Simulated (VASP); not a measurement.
## HgS: electric field gradients

Wanted: the field gradients at the nuclei of HgS. The cell has space group P3_221, a computed entry that need not be the common form of this compound. The start is a computed cell from the Materials Project.

Main program and level: VASP 6.6.1; PBEsol; plane waves and PAW (Hg, S), in the first sound run; inputs show where later runs differ.

## (1) The starting structure

The structure is trigonal, space group P3_221 (No. 154). The conventional cell has a = 4.431 Å, b = 4.431 Å, c = 9.746 Å, α = 90.00°, β = 90.00°, γ = 120.00°. Hg has 2 S at 2.39 Å nearest. Nearest to S lie 2 Hg at 2.39 Å. Farther neighbours and most contacts between anions are not listed.

Coordinates:

```xyz
6
Lattice="4.4307 0.0000 0.0000 -2.2154 3.8371 0.0000 0.0000 0.0000 9.7456" Properties=species:S:1:pos:R:3 pbc="T T T"
Hg    1.0702    0.0000    6.4971
Hg    1.6802    2.9103    0.0000
Hg   -0.5351    0.9269    3.2485
S     2.4080    0.0000    1.6243
S     1.0113    1.7517    4.8728
S    -1.2040    2.0854    8.1213
```

## (2) Relaxation

The atoms are relaxed first inside the given cell, which is kept (ISIF = 2), since values at the nuclei depend on the positions.

Input file INCAR:

```
SYSTEM = HgS
PREC = Accurate
ENCUT = 400
EDIFF = 1E-06
NELM = 100
ISMEAR = 0
SIGMA = 0.05
LREAL = .FALSE.
ALGO = Normal
GGA = PS
NBANDS = 33
LWAVE = .FALSE.
LCHARG = .FALSE.
KPAR = 2
IBRION = 2
NSW = 60
ISIF = 2
EDIFFG = -0.01
```

Input file POSCAR:

```
HgS
1.0
    4.4307081365      0.0000000000      0.0000000000
   -2.2153540683      3.8371058030      0.0000000000
    0.0000000000      0.0000000000      9.7455910000
Hg S
3 3
Direct
    0.2415500000      0.0000000000      0.6666666700
    0.7584500000      0.7584500000      0.0000000000
    0.0000000000      0.2415500000      0.3333333300
    0.5434880000      0.0000000000      0.1666666700
    0.4565120000      0.4565120000      0.5000000000
    0.0000000000      0.5434880000      0.8333333300
```

Input file KPOINTS:

```
Automatic mesh
0
Gamma
5 5 2
0 0 0
```

Potentials, in the order of the species: Hg and S (PBE family, release 64).

The run is started by

```sh
$ mpirun -np 2 vasp_std
```

Output:

```text
[banner, memory and clock lines left out]
running    2 mpi-ranks, on    1 nodes
 distrk:  each k-point on    1 cores,    2 groups
 distr:  one band on    1 cores,    1 groups

 POSCAR found type information on POSCAR HgS
 POSCAR found :  2 types and       6 ions
|                                                                             |
|               ----> ADVICE to this user running VASP <----                  |
|                                                                             |
|     You enforced a specific xc type in the INCAR file but a different       |
|     [... a line on the potential file left out ...]
|     I HOPE YOU KNOW WHAT YOU ARE DOING!                                     |
|                                                                             |

 LDA part: xc-table for (Slater+PW92), standard interpolation
 POSCAR, INCAR and KPOINTS ok, starting setup
 FFT: planning ... GRIDC
 FFT: planning ... GRID_SOFT
 FFT: planning ... GRID
 WAVECAR not read
 entering main loop
       N       E                     dE             d eps       ncg     rms          rms(c)
DAV:   1     0.338354991287E+03    0.33835E+03   -0.22215E+04   660   0.120E+03
DAV:   2     0.259332961025E+01   -0.33576E+03   -0.32711E+03   751   0.318E+02
DAV:   3    -0.170596170592E+02   -0.19653E+02   -0.19533E+02   803   0.749E+01
DAV:   4    -0.173055917122E+02   -0.24597E+00   -0.24570E+00   744   0.877E+00
DAV:   5    -0.173098419821E+02   -0.42503E-02   -0.42489E-02   799   0.115E+00    0.150E+01
DAV:   6    -0.155865612438E+02    0.17233E+01   -0.46466E+00   839   0.198E+01    0.119E+01
DAV:   7    -0.155837092089E+02    0.28520E-02   -0.14023E+00   763   0.534E+00    0.509E+00
DAV:   8    -0.155606228389E+02    0.23086E-01   -0.15644E-01   730   0.317E+00    0.736E-01
DAV:   9    -0.155573982886E+02    0.32246E-02   -0.23426E-02   763   0.133E+00    0.193E-01
DAV:  10    -0.155576008901E+02   -0.20260E-03   -0.14407E-03   743   0.207E-01    0.161E-01
DAV:  11    -0.155576763433E+02   -0.75453E-04   -0.68619E-04   735   0.191E-01    0.508E-02
DAV:  12    -0.155576601215E+02    0.16222E-04   -0.11929E-04   748   0.756E-02    0.259E-02
DAV:  13    -0.155576619450E+02   -0.18235E-05   -0.65415E-06   715   0.175E-02    0.178E-02
DAV:  14    -0.155576608860E+02    0.10590E-05   -0.45194E-06   584   0.175E-02    0.594E-03
DAV:  15    -0.155576610824E+02   -0.19637E-06   -0.10523E-06   343   0.457E-03
   1 F= -.15557661E+02 E0= -.15557661E+02  d E =-.155577E+02
 curvature:   0.00 expect dE= 0.000E+00 dE for cont linesearch  0.000E+00
 trial: gam= 0.00000 g(F)=  0.889E-02 g(S)=  0.000E+00 ort = 0.000E+00 (trialstep = 0.100E+01)
 search vector abs. value=  0.889E-02
 bond charge predicted
       N       E                     dE             d eps       ncg     rms          rms(c)
DAV:   1    -0.155630701235E+02   -0.54092E-02   -0.48246E-01   660   0.277E+00    0.500E-01
DAV:   2    -0.155650176353E+02   -0.19475E-02   -0.22024E-02   759   0.644E-01    0.185E-01
DAV:   3    -0.155649579314E+02    0.59704E-04   -0.28447E-04   763   0.899E-02    0.111E-01
DAV:   4    -0.155649334684E+02    0.24463E-04   -0.17528E-04   722   0.531E-02    0.266E-02
DAV:   5    -0.155649357116E+02   -0.22432E-05   -0.32239E-05   681   0.228E-02    0.190E-02
DAV:   6    -0.155649354905E+02    0.22110E-06   -0.51425E-07   464   0.363E-03
   2 F= -.15564935E+02 E0= -.15564935E+02  d E =-.727441E-02
[...]
3 F= -.15569630E+02 E0= -.15569630E+02  d E =-.119689E-01
[...]
4 F= -.15569648E+02 E0= -.15569648E+02  d E =-.119864E-01
[...]
5 F= -.15570713E+02 E0= -.15570713E+02  d E =-.106577E-02
[...]
6 F= -.15573129E+02 E0= -.15573129E+02  d E =-.348188E-02
[...]
7 F= -.15574402E+02 E0= -.15574402E+02  d E =-.475466E-02
 curvature:  -5.67 expect dE=-0.129E-03 dE for cont linesearch -0.128E-03
 ZBRENT: bracketing found
 ZBRENT: interpolating
 opt :  11.3990  next Energy=   -15.574541 (dE=-0.489E-02)
 bond charge predicted
       N       E                     dE             d eps       ncg     rms          rms(c)
DAV:   1    -0.155741285649E+02    0.27402E-03   -0.13608E+00   660   0.551E+00    0.106E-01
DAV:   2    -0.155745689871E+02   -0.44042E-03   -0.46340E-03   787   0.406E-01    0.474E-02
DAV:   3    -0.155745429981E+02    0.25989E-04   -0.73093E-05   764   0.486E-02    0.296E-02
DAV:   4    -0.155745308988E+02    0.12099E-04   -0.37179E-05   774   0.280E-02    0.859E-03
DAV:   5    -0.155745309548E+02   -0.55986E-07   -0.29780E-06   624   0.800E-03
   8 F= -.15574531E+02 E0= -.15574531E+02  d E =-.488344E-02
 curvature:  -6.15 expect dE=-0.141E-04 dE for cont linesearch -0.760E-07
 trial: gam=-0.00914 g(F)=  0.229E-05 g(S)=  0.000E+00 ort =-0.339E-05 (trialstep = 0.335E+01)
 search vector abs. value=  0.243E-05
 reached required accuracy - stopping structural energy minimisation
```

Elapsed: 38 s, on 2 MPI ranks of Intel Xeon 6975P-C (Granite Rapids), shared host; peak memory 0.45 GiB.

Lines that name or quote the potential files are left out of all logs, and their timing lines are given in words.

Parts of OUTCAR (step 2):

```text
ion  position               nearest neighbor table
   1  0.242  0.000  0.667-   6 2.39   5 2.39   2 3.74   3 3.74
   2  0.758  0.758  0.000-   6 2.39   4 2.39   1 3.74   3 3.74
   3  0.000  0.242  0.333-   4 2.39   5 2.39   2 3.74   1 3.74
   4  0.543  0.000  0.167-   3 2.39   2 2.39
   5  0.457  0.457  0.500-   3 2.39   1 2.39
   6  0.000  0.543  0.833-   1 2.39   2 2.39

  LATTYP: Found a hexagonal cell.
 ALAT       =     4.4307081365
 C/A-ratio  =     2.1995560754

 Subroutine GETGRP returns: Found  6 space group operations
 (whereof  2 operations were pure point group operations)

The static configuration has the point symmetry C_2 .
 The point group associated with its full space group is D_3 .

 Found     10 irreducible k-points:

   k-points           NKPTS =     10   k-points in BZ     NKDIM =     10   number of bands    NBANDS=     33

   dimension x,y,z NGX =    30 NGY =   30 NGZ =   64
   dimension x,y,z NGXF=    60 NGYF=   60 NGZF=  128

   ENCUT  =  400.0 eV  29.40 Ry    5.42 a.u.   7.23  7.23 15.89*2*pi/ulx,y,z

   NELECT =      54.0000    total number of electrons

 k-points in reciprocal lattice and weights: Automatic mesh
   0.00000000  0.00000000  0.00000000       0.020
   0.20000000  0.00000000  0.00000000       0.120
   0.40000000  0.00000000  0.00000000       0.120
   0.20000000  0.20000000  0.00000000       0.120
   0.40000000  0.20000000  0.00000000       0.120
   0.00000000  0.00000000  0.50000000       0.020
   0.20000000  0.00000000  0.50000000       0.120
   0.40000000  0.00000000  0.50000000       0.120
   0.20000000  0.20000000  0.50000000       0.120
   0.40000000  0.20000000  0.50000000       0.120

 average (electrostatic) potential at core
       1 -41.5652       2 -41.5652       3 -41.5652       4 -89.9028       5 -89.9028
       6 -89.9028

 E-fermi :   0.9719

 k-point     1 :       0.0000    0.0000    0.0000
  band No.  band energies     occupation
    ...
     23      -0.4792      2.00000
     24      -0.4792      2.00000
     25       0.6702      2.00000
     26       0.7331      2.00000
     27       0.7331      2.00000
     28       2.5594      0.00000
     29       4.1999      0.00000
     30       4.1999      0.00000
     31       5.4260      0.00000
     32       5.4260      0.00000
    ...

 k-point     2 :       0.2000    0.0000    0.0000
  band No.  band energies     occupation
    ...
     23      -0.6210      2.00000
     24      -0.4173      2.00000
     25       0.1326      2.00000
     26       0.4338      2.00000
     27       0.6614      2.00000
     28       3.0582      0.00000
     29       4.3030      0.00000
     30       4.6717      0.00000
     31       4.8796      0.00000
     32       5.6479      0.00000
    ...

 k-point     3 :       0.4000    0.0000    0.0000
  band No.  band energies     occupation
    ...
     23      -1.3531      2.00000
     24      -0.7673      2.00000
     25      -0.0529      2.00000
     26       0.2603      2.00000
     27       0.4340      2.00000
     28       3.2402      0.00000
     29       3.8727      0.00000
     30       4.2222      0.00000
     31       4.3656      0.00000
     32       6.0503      0.00000
    ...

  Total       -1.7156192     -1.7156192     -1.9458303      0.0000000      0.0000000     -0.0000000
  in kB      -16.5900003    -16.5900003    -18.8161362      0.0000000      0.0000000     -0.0000000
  external PRESSURE =     -17.3320456 kB  Pullay stress =       0.0000000 kB

  energy-cutoff  :      400.00
  volume of cell :      165.69
      direct lattice vectors                 reciprocal lattice vectors
     4.430708136  0.000000000  0.000000000     0.225697557  0.130306545  0.000000000
    -2.215354068  3.837105803  0.000000000     0.000000000  0.260613090  0.000000000
     0.000000000  0.000000000  9.745591000     0.000000000  0.000000000  0.102610504

 POSITION                                       TOTAL-FORCE (eV/Angst)
 -----------------------------------------------------------------------------------
      1.02377      0.00000      6.49706        -0.000492     -0.000000     -0.000000
      1.70347      2.95049      0.00000         0.000246      0.000426     -0.000000
     -0.51189      0.88661      3.24853         0.000246     -0.000426      0.000000
      2.44831      0.00000      1.62427        -0.003947     -0.000000     -0.000000
      0.99120      1.71681      4.87280         0.001974      0.003418     -0.000000
     -1.22416      2.12030      8.12133         0.001974     -0.003418      0.000000
 -----------------------------------------------------------------------------------
    total drift:                               -0.000005      0.000044     -0.000000

  FREE ENERGIE OF THE ION-ELECTRON SYSTEM (eV)
  ---------------------------------------------------
  free  energy   TOTEN  =       -15.5745309548 eV

  energy  without entropy=      -15.5745309548  energy(sigma->0) =      -15.57453095

 reached required accuracy - stopping structural energy minimisation

[... 3 further parts left out ...]
```

The PAW data sets were made with PBE, which is usual practice but a small mismatch for other functionals. The run keeps the 6 symmetry operations of its start, so it cannot find a distortion of lower symmetry.

Relaxation path:

| step | energy less that of the first step (eV) | largest force (eV/Å) |
| --- | --- | --- |
| 1 | 0.0000 | 0.2466 |
| 2 | -0.0073 | 0.1528 |
| 3 | -0.0120 | 0.0742 |
| 4 | -0.0120 | 0.0762 |
| 5 | -0.0131 | 0.0680 |
| 6 | -0.0155 | 0.0415 |
| 7 | -0.0167 | 0.0121 |
| 8 | -0.0169 | 0.0039 |

The atoms that moved most (Å):

```
atom      dx      dy     dz  length
 Hg1  -0.046   0.000  0.000   0.046
 Hg2   0.023   0.040  0.000   0.046
 Hg3   0.023  -0.040  0.000   0.046
  S4   0.040   0.000  0.000   0.040
  S6  -0.020   0.035  0.000   0.040
  S5  -0.020  -0.035  0.000   0.040
```

The relaxed structure:

```
Hg S
1.0
     4.43071    0.00000    0.00000
    -2.21535    3.83711    0.00000
     0.00000    0.00000    9.74559
Hg S
3 3
Cartesian
  1.0238 0.0000 6.4971
  1.7035 2.9505 0.0000
  -0.5119 0.8866 3.2485
  2.4483 0.0000 1.6243
  0.9912 1.7168 4.8728
  -1.2242 2.1203 8.1213
```

Numbers from this step:

- free energy (TOTEN): -15.57 eV
- Fermi energy: 0.9719 eV
- pressure: -1.733 GPa

At PBEsol, with these data sets, the largest force is down to 0.0039 eV/Å.

[end of part 1 of 4]

[Lines on the potential files, build, host, timing and source positions are cut from VASP's logs without a mark.]

[Logs are printed without paths, hosts, clocks, repeated set-up lines and the standing remarks that a program may print on its own settings, such as how far it seeks lower states.]

[Hosts, paths, dates, database ids (printed as entryN), source tags and the programs' standing remarks are cut or masked in the printed files.]
